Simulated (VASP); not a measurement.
# InPt3 (Pm-3m) in VASP: a series of runs

The runs below take InPt3 through single point, with r2SCAN.

Everything below comes from runs of VASP 6.6.1. Logs are shortened: lines on timing, memory, paths and dates and some standing lists are left out, and cuts for length are marked.

**1. The cell of the first run**

It takes space group Pm-3m (No. 221, cubic). Conventional cell: a = 3.974 Å, b = 3.974 Å, c = 3.974 Å, α = 90.00°, β = 90.00°, γ = 90.00°. In (site symmetry m-3m) has 12 Pt at 2.81 Å within 3.7 Å. Within 3.7 Å of Pt (site symmetry 4/mmm) lie 4 In at 2.81 Å and 8 Pt at 2.81 Å.

**2. Single point, r2SCAN (15.69 Å³/atom)**

The input, POSCAR:

```
InPt3
1.0
    3.9736913152      0.0000000000      0.0000000000
    0.0000000000      3.9736913152      0.0000000000
    0.0000000000      0.0000000000      3.9736913152
In Pt
1 3
Direct
    0.0000000000      0.0000000000      0.0000000000
    0.5000000000      0.5000000000      0.0000000000
    0.0000000000      0.5000000000      0.5000000000
    0.5000000000      0.0000000000      0.5000000000
```

The input, INCAR.step1:

```
PREC = Accurate ; ENCUT = 520
ISMEAR = 0 ; SIGMA = 0.1
LREAL = False ; LASPH = True
NELM = 80 ; NBANDS = 30
GGA = PE ; ALGO = Normal
EDIFF = 1E-4 ; LWAVE = True
LCHARG = False
```

The input, INCAR.step2:

```
PREC = Accurate ; ENCUT = 520
EDIFF = 1E-6 ; ISMEAR = 0
SIGMA = 0.1 ; LREAL = False
LASPH = True ; NELM = 80
ALGO = Normal ; ISIF = 2
LWAVE = False ; LCHARG = False
METAGGA = R2SCAN ; LMIXTAU = True
NBANDS = 30 ; ISTART = 1
```

The input, KPOINTS:

```
Automatic mesh
0
Gamma
  10 10 10
```

Potentials or basis: VASP PAW PBE potentials, release 64 (In_d, Pt).

On the command line:

```bash
> cat potpaw_PBE.64/In_d/POTCAR potpaw_PBE.64/Pt/POTCAR > POTCAR
> cp INCAR.step1 INCAR
> mpirun -np 1 vasp_std > vasp.out
> cp INCAR.step2 INCAR
> mpirun -np 1 vasp_std > vasp.out
```

OUTCAR:

```text
PREC = Accurate
   ENCUT = 520
   EDIFF = 1E-6
   ISMEAR = 0
   LREAL = False
   LASPH = True
   NELM = 80
   ISIF = 2
   METAGGA = R2SCAN
   ISTART = 1

 ion  position               nearest neighbor table
   1  0.000  0.000  0.000-   2 2.81   3 2.81   4 2.81   3 2.81   4 2.81   2 2.81   3 2.81   3 2.81
                             2 2.81   4 2.81   4 2.81   2 2.81
   2  0.500  0.500  0.000-   1 2.81   3 2.81   4 2.81   3 2.81   4 2.81   1 2.81   4 2.81   4 2.81
                             1 2.81   3 2.81   3 2.81   1 2.81
   3  0.000  0.500  0.500-   1 2.81   2 2.81   4 2.81   1 2.81   2 2.81   1 2.81   4 2.81   1 2.81
                             2 2.81   4 2.81   2 2.81   4 2.81
   4  0.500  0.000  0.500-   1 2.81   2 2.81   3 2.81   1 2.81   2 2.81   2 2.81   3 2.81   2 2.81
                             1 2.81   3 2.81   1 2.81   3 2.81

  LATTYP: Found a simple cubic cell.
 ALAT       =     3.9736913152

  Lattice vectors:

 A1 = (   3.9736913152,   0.0000000000,   0.0000000000)
 A2 = (   0.0000000000,   3.9736913152,   0.0000000000)
 A3 = (   0.0000000000,   0.0000000000,   3.9736913152)

Analysis of symmetry for initial positions (statically):
=====================================================================
 Subroutine PRICEL returns:
 Original cell was already a primitive cell.

 Routine SETGRP: Setting up the symmetry group for a
 simple cubic supercell.

 Subroutine GETGRP returns: Found 48 space group operations
 (whereof 48 operations were pure point group operations)
 out of a pool of 48 trial point group operations.

The static configuration has the point symmetry O_h .

Analysis of symmetry for dynamics (positions and initial velocities):
=====================================================================
 Subroutine PRICEL returns:
 Original cell was already a primitive cell.

 Routine SETGRP: Setting up the symmetry group for a
 simple cubic supercell.

 Subroutine GETGRP returns: Found 48 space group operations
 (whereof 48 operations were pure point group operations)
 out of a pool of 48 trial point group operations.

The dynamic configuration has the point symmetry O_h .

 Subroutine INISYM returns: Found 48 space group operations
 (whereof 48 operations are pure point group operations),
 and found     1 'primitive' translations

----------------------------------------------------------------------------------------
[... 96 lines left out ...]
   NELM   =     80;   NELMIN=  2; NELMDL=  0     # of ELM steps
   EDIFF  = 0.1E-05   stopping-criterion for ELM
   LREAL  =      F    real-space projection
   EDIFFG = 0.1E-04   stopping-criterion for IOM
   NSW    =      0    number of steps for IOM
   IBRION =     -1    ionic relax: 0-MD 1-quasi-New 2-CG
   NFREE  =      0    steps in history (QN), initial steepest desc. (CG)
   ISIF   =      2    stress and relaxation
   ISYM   =      2    0-nonsym 1-usesym 2-fastsym
   POTIM  = 0.5000    time-step for ionic-motion
   TEBEG  =    0.0;   TEEND  =   0.0 temperature during run
   PSTRESS=    0.0 pullay stress
   NELECT =      43.0000    total number of electrons
   NUPDOWN=      -1.0000    fix difference up-down
   EMIN   =  10.00;   EMAX   =-10.00  energy-range for DOS
   EFERMI =   0.00;   METHOD = LEGACY
   ISMEAR =     0;   SIGMA  =   0.10  broadening in eV -4-tet -1-fermi 0-gaus
   EFERMI_NEDOS =   21; number of points for ismear=-14 and -15
   IALGO  =     38    algorithm
   IMIX   =      4    mixing-type and parameters
     AMIX     =   0.40;   BMIX     =  1.00
     AMIX_MAG =   1.60;   BMIX_MAG =  1.00
  volume/ion in A,a.u.               =      15.69       105.86
  Fermi-wavevector in a.u.,A,eV,Ry     =   1.443345  2.727527 28.344271  2.083245
  Thomas-Fermi vector in A             =   2.561763
   LORBIT       =      0    0 simple, 1 ext, 2 COOP (PROOUT), +10 PAW based schemes
   METAGGA = R2SCAN    functional components
   LHFCALC =     F    Hartree Fock is set to
   AEXX    =    0.0000 exact exchange contribution
   IVDW    =     0    specifies the selected vdW correction
   LEPSILON=     F    determine dielectric tensor
   LRPA    =     F    only Hartree local field effects (RPA)
 non-spin polarized calculation
 Gauss-broadening in eV      SIGMA  =   0.10
  energy-cutoff  :      520.00
  volume of cell :       62.75
 maximum number of plane-waves:      1743
 NGX is ok and might be reduce to    30
   NGX = 15   NGY = 15   NGZ = 15

 number of electron      43.0000024 magnetization

 Free energy of the ion-electron system (eV)
  ---------------------------------------------------
  ext. energy  EPLUGINS =         0.00000000
  ---------------------------------------------------
  free energy    TOTEN  =      -178.75143156 eV

  energy without entropy =     -178.73897188  energy(sigma->0) =     -178.74520172

 E-fermi :  11.2027     XC(G=0): -14.2709

 val. band max:       11.1852262321   @ k =   0.2000   0.2000   0.0000
 cond. band min:      11.2091200013   @ k =   0.3000   0.2000   0.1000
 fundamental gap:      0.0238937692
 Fermi energy:        11.2027378573

 k-point     1 :       0.0000    0.0000    0.0000
  band No.  band energies     occupation
      1      -3.8074      2.00000
      2      -3.8074      2.00000
      3      -3.7498      2.00000
      4      -3.7498      2.00000
      5      -3.7498      2.00000
      6       0.1592      2.00000
[... 781 lines left out ...]
     29      21.7865      0.00000
     30      22.4321      0.00000

 [... further k-points ...]

------------------------ aborting loop because EDIFF is reached ----------------------------------------

  FORCE on cell =-STRESS in cart. coord.  units (eV):
  Direction    XX          YY          ZZ          XY          YZ          ZX
  --------------------------------------------------------------------------------------
  -------------------------------------------------------------------------------------
  Total        3.1670348      3.1670348      3.1670348      0.0000000     -0.0000000      0.0000000
  in kB       80.8688069     80.8688069     80.8688069      0.0000000     -0.0000000      0.0000000
  external PRESSURE =      80.8688069 kB  Pullay stress =       0.0000000 kB

 VOLUME and BASIS-vectors are now :
 -----------------------------------------------------------------------------
  energy-cutoff  :      520.00
  volume of cell :       62.75
      direct lattice vectors                 reciprocal lattice vectors
     3.973691315  0.000000000  0.000000000     0.251655179  0.000000000  0.000000000
     0.000000000  3.973691315  0.000000000     0.000000000  0.251655179  0.000000000
     0.000000000  0.000000000  3.973691315     0.000000000  0.000000000  0.251655179

 POSITION                                       TOTAL-FORCE (eV/Angst)
 -----------------------------------------------------------------------------------
      0.00000      0.00000      0.00000         0.000000      0.000000      0.000000
      1.98685      1.98685      0.00000         0.000000      0.000000      0.000000
      0.00000      1.98685      1.98685         0.000000      0.000000      0.000000
      1.98685      0.00000      1.98685         0.000000      0.000000      0.000000
 -----------------------------------------------------------------------------------
    total drift:                                0.000000      0.000000     -0.000000

  FREE ENERGIE OF THE ION-ELECTRON SYSTEM (eV)
  ---------------------------------------------------
  free  energy   TOTEN  =      -178.7514315622 eV

  energy  without entropy=     -178.7389718815  energy(sigma->0) =     -178.74520172
```

Wall time 2.7 min (1 thread of Intel Xeon 6975P-C (Granite Rapids), shared host); peak memory 0.23 GiB.

Results:

* Free energy: -178.7514 eV
* Pressure: 8.1 GPa
* Band gap on the k mesh: zero (an odd number of electrons rules out a gap without spin polarisation)

Caveat: the cell stands under pressure; the PAW data sets were made with another functional, which shifts forces and pressure a little; spin-orbit coupling is left out, which moves the levels of the heavy elements.

**3. Single point, r2SCAN**

This run uses another cell than the first one, of 16.17 Å³/atom.

The input, POSCAR:

```
InPt3
1.0
    4.0142419865      0.0000000000      0.0000000000
    0.0000000000      4.0142419865      0.0000000000
    0.0000000000      0.0000000000      4.0142419865
In Pt
1 3
Direct
    0.0000000000      0.0000000000      0.0000000000
    0.5000000000      0.5000000000      0.0000000000
    0.0000000000      0.5000000000      0.5000000000
    0.5000000000      0.0000000000      0.5000000000
```

The input, INCAR.step1:

```
  PREC = Accurate
  ENCUT = 520
  ISMEAR = 0
  SIGMA = 0.1
  LREAL = False
  LASPH = True
  NELM = 100
  NBANDS = 30
  GGA = PE
  ALGO = Normal
  EDIFF = 1E-4
  LWAVE = True
  LCHARG = False
```

The input, INCAR.step2:

```
  PREC = Accurate
  ENCUT = 520
  EDIFF = 1E-6
  ISMEAR = 0
  SIGMA = 0.1
  LREAL = False
  LASPH = True
  NELM = 100
  ALGO = Normal
  ISIF = 2
  LWAVE = False
  LCHARG = False
  METAGGA = R2SCAN
  LMIXTAU = True
  NBANDS = 30
  ISTART = 1
```

The input, KPOINTS:

```
regular mesh
0
Gamma
  10 10 10
```

Potentials or basis: VASP PAW PBE potentials, release 64 (In_d, Pt).

On the command line:

```bash
> cat potpaw_PBE.64/In_d/POTCAR potpaw_PBE.64/Pt/POTCAR > POTCAR
> cp INCAR.step1 INCAR
> mpirun -np 1 vasp_std > vasp.out
> cp INCAR.step2 INCAR
> mpirun -np 1 vasp_std > vasp.out
```

It took 2.7 min on 1 thread of Intel Xeon 6975P-C (Granite Rapids), shared host; peak memory 0.24 GiB.

Results (log left out):

```yaml
Free_energy: -178.8041 eV
Pressure: 0.7 GPa
Band_gap_on_the_k_mesh: zero (an odd number of electrons rules out a gap without spin polarisation)
```

Levels at points of the mesh, in eV from the Fermi level:
```tsv
k point	band 18	band 19	band 20	band 21	band 22	band 23	band 24	band 25	band 26	band 27
(0.00, 0.00, 0.00)	-0.04	0.45	0.45	0.45	0.52	0.52	0.52	6.00	7.28	7.28
(0.50, 0.00, 0.00)	-2.06	-2.06	-1.97	-0.84	0.53	4.37	6.10	6.10	6.53	6.53
(0.50, 0.50, 0.00)	-2.44	-1.90	-1.69	-1.55	-0.52	1.55	1.55	7.63	9.46	9.46
(0.50, 0.50, 0.50)	-1.88	-1.62	-1.62	-0.12	0.06	0.06	0.06	3.40	4.40	4.40
```

Caveat: the PAW data sets were made with another functional, which shifts forces and pressure a little; spin-orbit coupling is left out, which moves the levels of the heavy elements.

**4. Single point, r2SCAN**

This run uses another cell than the first one, of 16.17 Å³/atom.

POSCAR is that of step 3.

The input, INCAR.step1:

```
SYSTEM = InPt3
  PREC = Accurate
  ENCUT = 520
  ISMEAR = 0
  SIGMA = 0.1
  LREAL = .FALSE.
  LASPH = .TRUE.
  NELM = 100
  NBANDS = 30
  GGA = PE
  ALGO = Normal
  EDIFF = 1E-4
  LWAVE = .TRUE.
  LCHARG = .FALSE.
```

The input, INCAR.step2:

```
SYSTEM = InPt3
  PREC = Accurate
  ENCUT = 520
  EDIFF = 1E-6
  ISMEAR = 0
  SIGMA = 0.1
  LREAL = .FALSE.
  LASPH = .TRUE.
  NELM = 100
  ALGO = Normal
  ISIF = 2
  LWAVE = .FALSE.
  LCHARG = .FALSE.
  METAGGA = R2SCAN
  LMIXTAU = .TRUE.
  NBANDS = 30
  ISTART = 1
```

The input, KPOINTS:

```
Automatic mesh
0
G
  10 10 10
  0 0 0
```

On the command line:

```bash
> cat potpaw_PBE.64/In_d/POTCAR potpaw_PBE.64/Pt/POTCAR > POTCAR
> cp INCAR.step1 INCAR
> mpirun -np 1 vasp_std > vasp.out
> cp INCAR.step2 INCAR
> mpirun -np 1 vasp_std > vasp.out
```

It took 2.6 min on 1 thread of Intel Xeon 6975P-C (Granite Rapids), shared host; peak memory 0.24 GiB.

It converged, with:

```
Free energy            : -178.8041 eV
Pressure               : 0.7 GPa
Band gap on the k mesh : zero (an odd number of electrons rules out a gap without spin polarisation)
```

Levels at points of the mesh, in eV from the Fermi level:
| k point | band 20 | band 21 | band 22 | band 23 | band 24 | band 25 |
| --- | --- | --- | --- | --- | --- | --- |
| (0.00, 0.00, 0.00) | 0.45 | 0.45 | 0.52 | 0.52 | 0.52 | 6.00 |
| (0.50, 0.00, 0.00) | -1.97 | -0.84 | 0.53 | 4.37 | 6.10 | 6.10 |
| (0.50, 0.50, 0.00) | -1.69 | -1.55 | -0.52 | 1.55 | 1.55 | 7.63 |
| (0.50, 0.50, 0.50) | -1.62 | -0.12 | 0.06 | 0.06 | 0.06 | 3.40 |

Caveat: the PAW data sets were made with another functional, which shifts forces and pressure a little; spin-orbit coupling is left out, which moves the levels of the heavy elements.
